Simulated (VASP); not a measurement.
# Na3In (Fm-3m) in VASP: a series of runs, part 2 of 2

VASP 6.6.1.

## 4. Single point, r2SCAN

This run uses another cell than the first one, of 30.11 Å³/atom, 1.030 times its volume.

POSCAR reads:

```
Na3In
1.0
    0.0000000000      3.9198379650      3.9198379650
    3.9198379650      0.0000000000      3.9198379650
    3.9198379650      3.9198379650      0.0000000000
Na In
3 1
Direct
    0.2500000000      0.2500000000      0.2500000000
    0.7500000000      0.7500000000      0.7500000000
    0.5000000000      0.5000000000      0.5000000000
    0.0000000000      0.0000000000      0.0000000000
```

INCAR.step1 reads:

```
SYSTEM = Na3In
ALGO = Normal
EDIFF = 1E-4
ENCUT = 520
GGA = PE
ISMEAR = 0
LASPH = .True.
LCHARG = .False.
LREAL = .False.
LWAVE = .True.
NBANDS = 25
NELM = 100
PREC = Accurate
SIGMA = 0.1
```

INCAR.step2 reads:

```
SYSTEM = Na3In
ALGO = Normal
EDIFF = 1E-7
ENCUT = 520
ISIF = 2
ISMEAR = 0
ISTART = 1
LASPH = .True.
LCHARG = .True.
LELF = .True.
LMIXTAU = .True.
LREAL = .False.
LVHAR = .True.
LWAVE = .False.
METAGGA = R2SCAN
NBANDS = 25
NELM = 100
PREC = Accurate
SIGMA = 0.1
```

KPOINTS reads:

```
k-points
0
Gamma
  10 10 10
  0 0 0
```

Potentials or basis: VASP PAW PBE potentials, release 64 (Na_pv, In_d).

Run with:

```sh
$ cat potpaw_PBE.64/Na_pv/POTCAR potpaw_PBE.64/In_d/POTCAR > POTCAR
$ cp INCAR.step1 INCAR
$ mpirun -np 1 vasp_std > vasp.out
$ cp INCAR.step2 INCAR
$ mpirun -np 1 vasp_std > vasp.out
```

OUTCAR:

```text
SYSTEM = Na3In
   EDIFF = 1E-7
   ENCUT = 520
   ISIF = 2
   ISMEAR = 0
   ISTART = 1
   LASPH = .True.
   LREAL = .False.
   METAGGA = R2SCAN
   NELM = 100
   PREC = Accurate

 ion  position               nearest neighbor table
   1  0.250  0.250  0.250-   4 3.39   4 3.39   4 3.39   4 3.39
   2  0.750  0.750  0.750-   4 3.39   4 3.39   4 3.39   4 3.39
   3  0.500  0.500  0.500-
   4  0.000  0.000  0.000-   1 3.39   2 3.39   2 3.39   2 3.39   2 3.39   1 3.39   1 3.39   1 3.39

  LATTYP: Found a face centered cubic cell.
[... 864 lines left out ...]
     24       9.0318      0.00000
     25       9.6266      0.00000

 [... further k-points ...]
[... 5 lines left out ...]
  --------------------------------------------------------------------------------------
  -------------------------------------------------------------------------------------
  Total       -0.3513810     -0.3513810     -0.3513810     -0.0000000     -0.0000000     -0.0000000
  in kB       -4.6736325     -4.6736325     -4.6736325     -0.0000000     -0.0000000     -0.0000000
  external PRESSURE =      -4.6736325 kB  Pullay stress =       0.0000000 kB

 VOLUME and BASIS-vectors are now :
 -----------------------------------------------------------------------------
  energy-cutoff  :      520.00
  volume of cell :      120.46
      direct lattice vectors                 reciprocal lattice vectors
     0.000000000  3.919837965  3.919837965    -0.127556293  0.127556293  0.127556293
     3.919837965  0.000000000  3.919837965     0.127556293 -0.127556293  0.127556293
     3.919837965  3.919837965  0.000000000     0.127556293  0.127556293 -0.127556293

 POSITION                                       TOTAL-FORCE (eV/Angst)
 -----------------------------------------------------------------------------------
      1.95992      1.95992      1.95992         0.000000      0.000000      0.000000
      5.87976      5.87976      5.87976        -0.000000      0.000000      0.000000
      3.91984      3.91984      3.91984        -0.000000     -0.000000     -0.000000
      0.00000      0.00000      0.00000        -0.000000     -0.000000     -0.000000
 -----------------------------------------------------------------------------------
    total drift:                               -0.000000     -0.000000      0.000000

  FREE ENERGIE OF THE ION-ELECTRON SYSTEM (eV)
  ---------------------------------------------------
  free  energy   TOTEN  =       -33.6150843610 eV

  energy  without entropy=      -33.6035955922  energy(sigma->0) =      -33.60933998
```

OUTCAR.step1:

```text
SYSTEM = Na3In
   EDIFF = 1E-4
   ENCUT = 520
   GGA = PE
   ISMEAR = 0
[... 902 lines left out ...]
      1.95992      1.95992      1.95992        -0.000000     -0.000000     -0.000000
      5.87976      5.87976      5.87976        -0.000000      0.000000     -0.000000
      3.91984      3.91984      3.91984         0.000000      0.000000      0.000000
      0.00000      0.00000      0.00000         0.000000      0.000000      0.000000
 -----------------------------------------------------------------------------------
    total drift:                               -0.000000     -0.000000      0.000000

  FREE ENERGIE OF THE ION-ELECTRON SYSTEM (eV)
  ---------------------------------------------------
  free  energy   TOTEN  =        -6.7360569073 eV

  energy  without entropy=       -6.7253526079  energy(sigma->0) =       -6.73070476
```

OSZICAR.step1:

```text
N       E                     dE             d eps       ncg     rms          rms(c)
DAV:   1     0.309788926027E+03    0.30979E+03   -0.17376E+04  2350   0.151E+03
DAV:   2     0.150635111424E+02   -0.29473E+03   -0.29003E+03  2366   0.409E+02
DAV:   3    -0.615552343322E+01   -0.21219E+02   -0.21067E+02  2876   0.132E+02
DAV:   4    -0.675460950014E+01   -0.59909E+00   -0.59868E+00  2657   0.243E+01
DAV:   5    -0.678419344117E+01   -0.29584E-01   -0.29582E-01  3505   0.467E+00    0.164E+00
DAV:   6    -0.675027791337E+01    0.33916E-01   -0.37224E-02  2944   0.311E+00    0.864E-01
DAV:   7    -0.673588180166E+01    0.14396E-01   -0.38272E-02  2932   0.194E+00    0.224E-01
DAV:   8    -0.673605063618E+01   -0.16883E-03   -0.43588E-03  2740   0.651E-01    0.643E-02
DAV:   9    -0.673605690727E+01   -0.62711E-05   -0.31865E-04  2406   0.157E-01
   1 F= -.67360569E+01 E0= -.67307048E+01  d E =-.107043E-01
```

It took 5 min on 1 thread of Intel Xeon Platinum 8559C (Emerald Rapids), shared host; peak memory 0.36 GiB.

What came out:

* Free energy: -33.6151 eV
* Pressure: -0.5 GPa
* Band gap on the k mesh: none (metal or under the smearing width)

Caveat: the PAW data sets were made with another functional, which shifts forces and pressure a little.
